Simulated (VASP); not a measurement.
# Si16AsC15 (a cell with a defect) in VASP: single point with PBE

Aim: the single point of Si16AsC15 (a cell with a defect) with PBE.

All numbers are computed with VASP 6.6.1; they aren't measurements. Logs are shortened: lines on timing, memory, paths and dates and some standing lists are left out, and cuts for length are marked.

## (1) The cell of the first run

The cell holds a defect, 32 atoms: a = 7.586 Å, b = 7.586 Å, c = 7.586 Å, α = 109.47°, β = 109.47°, γ = 109.47°.

## (2) Single point, PBE

INCAR

```
SYSTEM = Si16AsC15
PREC = Accurate ; ENCUT = 520
EDIFF = 1E-6 ; ISMEAR = 0
SIGMA = 0.01 ; LREAL = Auto
LASPH = .True. ; NELM = 120
ALGO = Normal ; ISIF = 2
LWAVE = .False. ; LCHARG = .False.
GGA = PE ; NELECT = 128.0
NBANDS = 86 ; GGA_COMPAT = .False.
```

KPOINTS

```
Automatic mesh
0
Gamma
  1 1 1
  0.25 0.25 0.25
```

POSCAR

```
Si16AsC15
1.0
   -4.3797050000      4.3797050000     -4.3797050000
    4.3797050000      4.3797050000      4.3797050000
    4.3797050000     -4.3797050000     -4.3797050000
Si C As
16 15 1
Direct
    0.0020939371      0.0061222046      0.7523140531
   -0.0015524152      0.2506096657      0.5041753531
   -0.0015816006      0.5042846219      0.2504949148
    0.0021327352      0.7524749216      0.0059926947
    0.2466154843     -0.0030344923      0.4949651289
    0.2109726972      0.2506265430      0.2504684727
    0.2466226021      0.4951275692     -0.0031828137
    0.2557627865      0.7524674745      0.7523287582
    0.5002878839     -0.0386121988      0.2504901561
    0.5002629944      0.2506104603     -0.0388058185
    0.5003113617      0.5043143702      0.7486329912
    0.5002639518      0.7487720905      0.5041290029
    0.7447769526     -0.0030082987     -0.0031364509
    0.7539056535      0.2505883105      0.7486350805
    0.7895533651      0.5398895379      0.5397641986
    0.7539134895      0.7487695008      0.2504713926
   -0.0085091591     -0.0034944965     -0.0036132802
    0.0002745244      0.2506182764      0.7505126709
    0.0090352358      0.5052496398      0.5051462703
    0.0002593016      0.7505967355      0.2504666390
    0.2461441281     -0.0034920657      0.7416946778
    0.2456292001      0.2506204256      0.5045942652
    0.2456023630      0.5047385747      0.2504858620
    0.2461809039      0.7418563004     -0.0036190680
    0.5002737306     -0.0040394549      0.5045750365
    0.5002601297      0.5047174613     -0.0042235214
    0.5002802351      0.7506498740      0.7504789285
    0.7543817021     -0.0040477992      0.2505037358
    0.7543735306      0.2506165774     -0.0041748889
    0.7549670578      0.5052722229      0.7592545805
    0.7549583655      0.7593954613      0.5051608340
    0.5002379894      0.2506433171      0.2504735958
```

Potentials or basis: VASP PAW PBE potentials, release 64 (Si, C, As).

Command:

```console
cat potpaw_PBE.64/Si/POTCAR potpaw_PBE.64/C/POTCAR potpaw_PBE.64/As/POTCAR > POTCAR
mpirun -np 1 vasp_std > vasp.out
```

OUTCAR:

```text
SYSTEM = Si16AsC15
   PREC = Accurate
   ENCUT = 520
   EDIFF = 1E-6
   ISMEAR = 0
   LREAL = Auto
   LASPH = .True.
   NELM = 120
   ISIF = 2
   GGA = PE
   NELECT = 128.0

 ion  position               nearest neighbor table
   1  0.002  0.006  0.752-  18 1.86  31 1.87  21 1.90  17 1.90  15 2.89   7 3.03   2 3.05  14 3.05
                             6 3.10  10 3.10  12 3.11  16 3.11  13 3.11   5 3.11   8 3.14   4 3.14
   2  0.998  0.251  0.504-  18 1.86  22 1.87  19 1.90  28 1.90   6 2.89  14 3.03   1 3.05   7 3.05
                             9 3.10  15 3.10   5 3.11  16 3.11   8 3.11  11 3.11  13 3.14   3 3.14
   3  0.998  0.504  0.250-  20 1.86  23 1.87  19 1.90  29 1.90   6 2.89  16 3.03   5 3.05   4 3.05
                            15 3.10  10 3.10   8 3.11  12 3.11  14 3.11   7 3.11  13 3.14   2 3.14
   4  0.002  0.752  0.006-  20 1.86  30 1.87  17 1.90  24 1.90  15 2.89   5 3.03   3 3.05  16 3.05
                             9 3.10   6 3.10  11 3.11   7 3.11  13 3.11  14 3.11   8 3.14   1 3.14
   5  0.247  0.997  0.495-  20 1.86  21 1.87  22 1.90  25 1.90  10 2.89   4 3.03   3 3.05  16 3.05
                             9 3.10   6 3.10   2 3.11  12 3.11   8 3.11   1 3.11  14 3.14  11 3.14
   6  0.211  0.251  0.250-  17 1.86  23 1.86  22 1.86  32 2.19  13 2.89   3 2.89   2 2.89  12 3.10
                             1 3.10   4 3.10   7 3.10   5 3.10  11 3.10
   7  0.247  0.495  0.997-  18 1.86  24 1.87  26 1.90  23 1.90   9 2.89   1 3.03   2 3.05  14 3.05
                             6 3.10  10 3.10   8 3.11   4 3.11  11 3.11   3 3.11  16 3.14  12 3.14
   8  0.256  0.752  0.752-  27 1.86  19 1.87  24 1.90  21 1.90  15 2.89  13 3.03  12 3.05  11 3.05
                            10 3.10   9 3.10   7 3.11   3 3.11   2 3.11   5 3.11   4 3.14   1 3.14
   9  0.500  0.961  0.250-  28 1.86  25 1.86  24 1.86  32 2.19  16 2.89  12 2.89   7 2.89  13 3.10
                            14 3.10   5 3.10   4 3.10   2 3.10   8 3.10
  10  0.500  0.251  0.961-  29 1.86  21 1.86  26 1.86  32 2.19  14 2.89   5 2.89  11 2.89  13 3.10
                             8 3.10   7 3.10   3 3.10  16 3.10   1 3.10
  11  0.500  0.504  0.749-  27 1.86  26 1.87  30 1.90  22 1.90  10 2.89  12 3.03  13 3.05   8 3.05
                            15 3.10   6 3.10   4 3.11  16 3.11   2 3.11   7 3.11  14 3.14   5 3.14
  12  0.500  0.749  0.504-  27 1.86  25 1.87  23 1.90  31 1.90   9 2.89  11 3.03   8 3.05  13 3.05
                             6 3.10  15 3.10  14 3.11   1 3.11   5 3.11   3 3.11  16 3.14   7 3.14
  13  0.745  0.997  0.997-  27 1.86  17 1.87  29 1.90  28 1.90   6 2.89   8 3.03  11 3.05  12 3.05
                             9 3.10  10 3.10  14 3.11  16 3.11   1 3.11   4 3.11   3 3.14   2 3.14
  14  0.754  0.251  0.749-  18 1.86  29 1.87  25 1.90  30 1.90  10 2.89   2 3.03   1 3.05   7 3.05
                             9 3.10  15 3.10  12 3.11  13 3.11   3 3.11   4 3.11   5 3.14  11 3.14
  15  0.790  0.540  0.540-  30 1.86  19 1.86  31 1.86  32 2.19   8 2.89   4 2.89   1 2.89  11 3.10
                             3 3.10   2 3.10  12 3.10  16 3.10  14 3.10
  16  0.754  0.749  0.250-  20 1.86  28 1.87  31 1.90  26 1.90   9 2.89   3 3.03   4 3.05   5 3.05
                            10 3.10  15 3.10  13 3.11  11 3.11   2 3.11   1 3.11   7 3.14  12 3.14
  17  0.991  0.997  0.996-   6 1.86  13 1.87   4 1.90   1 1.90
  18  0.000  0.251  0.751-   1 1.86   7 1.86   2 1.86  14 1.86
  19  0.009  0.505  0.505-  15 1.86   8 1.87   2 1.90   3 1.90
  20  0.000  0.751  0.250-   3 1.86   4 1.86  16 1.86   5 1.86
  21  0.246  0.997  0.742-  10 1.86   5 1.87   8 1.90   1 1.90
  22  0.246  0.251  0.505-   6 1.86   2 1.87   5 1.90  11 1.90
[... 8 lines left out ...]
  31  0.755  0.759  0.505-  15 1.86   1 1.87  16 1.90  12 1.90
  32  0.500  0.251  0.250-   6 2.19  10 2.19   9 2.19  15 2.19

  LATTYP: Found a body centered cubic cell.
 ALAT       =     8.7594100000

  Lattice vectors:

 A1 = (  -4.3797050000,   4.3797050000,  -4.3797050000)
 A2 = (   4.3797050000,   4.3797050000,   4.3797050000)
 A3 = (   4.3797050000,  -4.3797050000,  -4.3797050000)

Analysis of symmetry for initial positions (statically):
=====================================================================
 Subroutine PRICEL returns:
 Original cell was already a primitive cell.

 Routine SETGRP: Setting up the symmetry group for a
 body centered cubic supercell.

 Subroutine GETGRP returns: Found  1 space group operations
 (whereof  1 operations were pure point group operations)
 out of a pool of 48 trial point group operations.

The static configuration has the point symmetry C_1 .

Analysis of symmetry for dynamics (positions and initial velocities):
=====================================================================
 Subroutine PRICEL returns:
 Original cell was already a primitive cell.

 Routine SETGRP: Setting up the symmetry group for a
 body centered cubic supercell.

 Subroutine GETGRP returns: Found  1 space group operations
 (whereof  1 operations were pure point group operations)
 out of a pool of 48 trial point group operations.

The dynamic configuration has the point symmetry C_1 .

 Subroutine INISYM returns: Found  1 space group operations
 (whereof  1 operations are pure point group operations),
 and found     1 'primitive' translations

----------------------------------------------------------------------------------------

                                     Primitive cell

  volume of cell :     336.0428

  direct lattice vectors                    reciprocal lattice vectors
    -4.379705000  4.379705000 -4.379705000     0.000000000  0.114162940 -0.114162940
     4.379705000  4.379705000  4.379705000     0.114162940  0.114162940  0.000000000
     4.379705000 -4.379705000 -4.379705000     0.114162940  0.000000000 -0.114162940

  length of vectors
     7.585871582  7.585871582  7.585871582     0.161450778  0.161450778  0.161450778

  position of ions in fractional coordinates (direct lattice)
     0.002093937  0.006122205  0.752314053
     0.998447585  0.250609666  0.504175353
     0.998418399  0.504284622  0.250494915
     0.002132735  0.752474922  0.005992695
     0.246615484  0.996965508  0.494965129
     0.210972697  0.250626543  0.250468473
[... 24 lines left out ...]
     0.754958366  0.759395461  0.505160834
     0.500237989  0.250643317  0.250473596

  ion indices of the primitive-cell ions
   primitive index   ion index
                 1           1
                 2           2
                 3           3
                 4           4
                 5           5
                 6           6
[... 24 lines left out ...]
                31          31
                32          32

----------------------------------------------------------------------------------------

 KPOINTS: Automatic mesh

Automatic generation of k-mesh.
 Grid dimensions read from file:
 generate k-points for:    1    1    1

 Generating k-lattice:

  Cartesian coordinates                     Fractional coordinates (reciprocal lattice)
     0.000000000  0.114162940 -0.114162940     1.000000000  0.000000000  0.000000000
     0.114162940  0.114162940  0.000000000     0.000000000  1.000000000  0.000000000
     0.114162940  0.000000000 -0.114162940     0.000000000  0.000000000  1.000000000

  Length of vectors
     0.161450778  0.161450778  0.161450778

  Shift w.r.t. Gamma in fractional coordinates (k-lattice)
     0.250000000  0.250000000  0.250000000

 Subroutine IBZKPT returns following result:
 ===========================================

 Found      1 irreducible k-points:

 Following reciprocal coordinates:
            Coordinates               Weight
  0.250000  0.250000  0.250000      2.000000
   k-points           NKPTS =      1   k-points in BZ     NKDIM =      1   number of bands    NBANDS=     86
   number of dos      NEDOS =    301   number of ions     NIONS =     32
   total plane-waves  NPLWV = 175616
   dimension x,y,z NGX =    56 NGY =   56 NGZ =   56
   dimension x,y,z NGXF=   112 NGYF=  112 NGZF=  112
   ions per type =              16  15   1
   NGX,Y,Z   is equivalent  to a cutoff of  12.27, 12.27, 12.27 a.u.
   NGXF,Y,Z  is equivalent  to a cutoff of  24.55, 24.55, 24.55 a.u.
 SYSTEM =  Si16AsC15
   PREC   = accura    normal or accurate (medium, high low for compatibility)
   ISTART =      0    job   : 0-new  1-cont  2-samecut
   ICHARG =      2    charge: 1-file 2-atom 10-const
   ISPIN  =      1    spin polarized calculation?
   LNONCOLLINEAR =      F non collinear calculations
   LSORBIT =      F    spin-orbit coupling
   LASPH  =      T    aspherical Exc in radial PAW
   ENCUT  =  520.0 eV  38.22 Ry    6.18 a.u.  14.10 14.10 14.10*2*pi/ulx,y,z
   NELM   =    120;   NELMIN=  2; NELMDL= -5     # of ELM steps
   EDIFF  = 0.1E-05   stopping-criterion for ELM
   LREAL  =      T    real-space projection
   EDIFFG = 0.1E-04   stopping-criterion for IOM
   NSW    =      0    number of steps for IOM
   IBRION =     -1    ionic relax: 0-MD 1-quasi-New 2-CG
   NFREE  =      0    steps in history (QN), initial steepest desc. (CG)
   ISIF   =      2    stress and relaxation
   ISYM   =      2    0-nonsym 1-usesym 2-fastsym
   POTIM  = 0.5000    time-step for ionic-motion
   TEBEG  =    0.0;   TEEND  =   0.0 temperature during run
   PSTRESS=    0.0 pullay stress
   NELECT =     128.0000    total number of electrons
   NUPDOWN=      -1.0000    fix difference up-down
   EMIN   =  10.00;   EMAX   =-10.00  energy-range for DOS
   EFERMI =   0.00;   METHOD = LEGACY
   ISMEAR =     0;   SIGMA  =   0.01  broadening in eV -4-tet -1-fermi 0-gaus
   EFERMI_NEDOS =   21; number of points for ismear=-14 and -15
   IALGO  =     38    algorithm
   IMIX   =      4    mixing-type and parameters
     AMIX     =   0.40;   BMIX     =  1.00
     AMIX_MAG =   1.60;   BMIX_MAG =  1.00
  volume/ion in A,a.u.               =      10.50        70.87
  Fermi-wavevector in a.u.,A,eV,Ry     =   1.186716  2.242567 19.161000  1.408294
  Thomas-Fermi vector in A             =   2.322882
   LORBIT       =      0    0 simple, 1 ext, 2 COOP (PROOUT), +10 PAW based schemes
   GGA     = PE    functional components
   LHFCALC =     F    Hartree Fock is set to
   AEXX    =    0.0000 exact exchange contribution
   IVDW    =     0    specifies the selected vdW correction
   LEPSILON=     F    determine dielectric tensor
   LRPA    =     F    only Hartree local field effects (RPA)
 non-spin polarized calculation
 Gauss-broadening in eV      SIGMA  =   0.01
  energy-cutoff  :      520.00
  volume of cell :      336.04
 maximum number of plane-waves:      9024
 NGX is ok and might be reduce to    56
   NGX = 29   NGY = 29   NGZ = 29

 number of electron     127.9999998 magnetization

 Free energy of the ion-electron system (eV)
  ---------------------------------------------------
  ext. energy  EPLUGINS =         0.00000000
  ---------------------------------------------------
  free energy    TOTEN  =      -240.60936975 eV

  energy without entropy =     -240.60936975  energy(sigma->0) =     -240.60936975

 E-fermi :   8.1576     XC(G=0): -11.3362

 val. band max:        8.0525233866   @ k =   0.2500   0.2500   0.2500
 cond. band min:      11.3744212146   @ k =   0.2500   0.2500   0.2500
 fundamental gap:      3.3218978280
 Fermi energy:         8.1575555948

 k-point     1 :       0.2500    0.2500    0.2500
  band No.  band energies     occupation
      1      -6.0180      2.00000
      2      -6.0178      2.00000
      3      -6.0177      2.00000
      4      -5.9750      2.00000
      5      -3.3843      2.00000
      6      -3.3840      2.00000
[... 68 lines left out ...]
     75      12.1238      0.00000
     76      12.1241      0.00000
 [bands above 76 left out]

------------------------ aborting loop because EDIFF is reached ----------------------------------------

  FORCE on cell =-STRESS in cart. coord.  units (eV):
  Direction    XX          YY          ZZ          XY          YZ          ZX
  --------------------------------------------------------------------------------------
  -------------------------------------------------------------------------------------
  Total       10.5448289     10.5345393     10.5381989      0.0039904      0.0091997      0.0055547
  in kB       50.2754018     50.2263436     50.2437914      0.0190255      0.0438620      0.0264835
  external PRESSURE =      50.2485123 kB  Pullay stress =       0.0000000 kB

 VOLUME and BASIS-vectors are now :
 -----------------------------------------------------------------------------
  energy-cutoff  :      520.00
  volume of cell :      336.04
      direct lattice vectors                 reciprocal lattice vectors
    -4.379705000  4.379705000 -4.379705000     0.000000000  0.114162940 -0.114162940
     4.379705000  4.379705000  4.379705000     0.114162940  0.114162940  0.000000000
     4.379705000 -4.379705000 -4.379705000     0.114162940  0.000000000 -0.114162940

 POSITION                                       TOTAL-FORCE (eV/Angst)
 -----------------------------------------------------------------------------------
      3.31256     -3.25893     -3.27727        -0.004681     -0.004403     -0.004331
     -1.06717      3.26236     -5.48345        -0.005076      0.003798      0.001969
     -1.06707      5.48430     -3.26125        -0.006964     -0.000672     -0.003850
      3.31252      3.27871      3.26003        -0.005312     -0.002571      0.003459
      5.45411      3.27872      1.11851         0.003145     -0.002883     -0.004992
      1.27065      0.92469     -0.92331         0.031901     -0.033874      0.029955
[... 24 lines left out ...]
      2.23189      4.41997     -2.19302         0.016265      0.015561      0.011389
      0.00385      2.19164     -2.19015        -0.006306      0.000771     -0.002673
 -----------------------------------------------------------------------------------
    total drift:                                0.010017      0.006983      0.011125

  FREE ENERGIE OF THE ION-ELECTRON SYSTEM (eV)
  ---------------------------------------------------
  free  energy   TOTEN  =      -240.6093697517 eV

  energy  without entropy=     -240.6093697517  energy(sigma->0) =     -240.60936975
```

Run time: 65 s. Hardware: 1 thread of Intel Xeon (Emerald Rapids), shared host; peak memory 0.43 GiB.

What came out:

```yaml
Free_energy: -240.6094 eV
Largest_force: 0.057 eV/Å
```

Forces in eV/Å, atoms in the order of the input:
```
Si  -0.005 -0.004 -0.004
Si  -0.005  0.004  0.002
Si  -0.007 -0.001 -0.004
Si  -0.005 -0.003  0.003
Si   0.003 -0.003 -0.005
Si   0.032 -0.034  0.030
Si   0.004  0.002 -0.001
Si  -0.003 -0.002  0.003
Si  -0.034 -0.034 -0.031
Si  -0.032  0.030  0.033
Si  -0.001 -0.007 -0.003
Si   0.000  0.006  0.003
Si  -0.005  0.002 -0.003
Si   0.003 -0.001 -0.001
Si   0.029  0.032 -0.032
Si   0.001 -0.001  0.002
C   -0.006 -0.012  0.014
C    0.005  0.004  0.001
C   -0.006  0.017 -0.013
C    0.010  0.005 -0.001
C   -0.014 -0.005  0.010
C    0.015 -0.017 -0.003
C    0.012  0.006  0.021
C   -0.011 -0.010  0.006
C    0.005 -0.017 -0.014
C    0.006  0.014  0.013
C    0.007  0.002 -0.003
C   -0.013  0.006 -0.011
C   -0.013  0.011 -0.005
C    0.019 -0.008 -0.015
C    0.016  0.016  0.011
As  -0.006  0.001 -0.003
```

Caveat: the k points lie up to 1.01 Å⁻¹ apart, too coarse for converged energies, forces and pressures; the cell carries a net charge on a neutralising background, which shifts energy and pressure; the cell is charged against a uniform background, so pressure and absolute levels hang on convention.
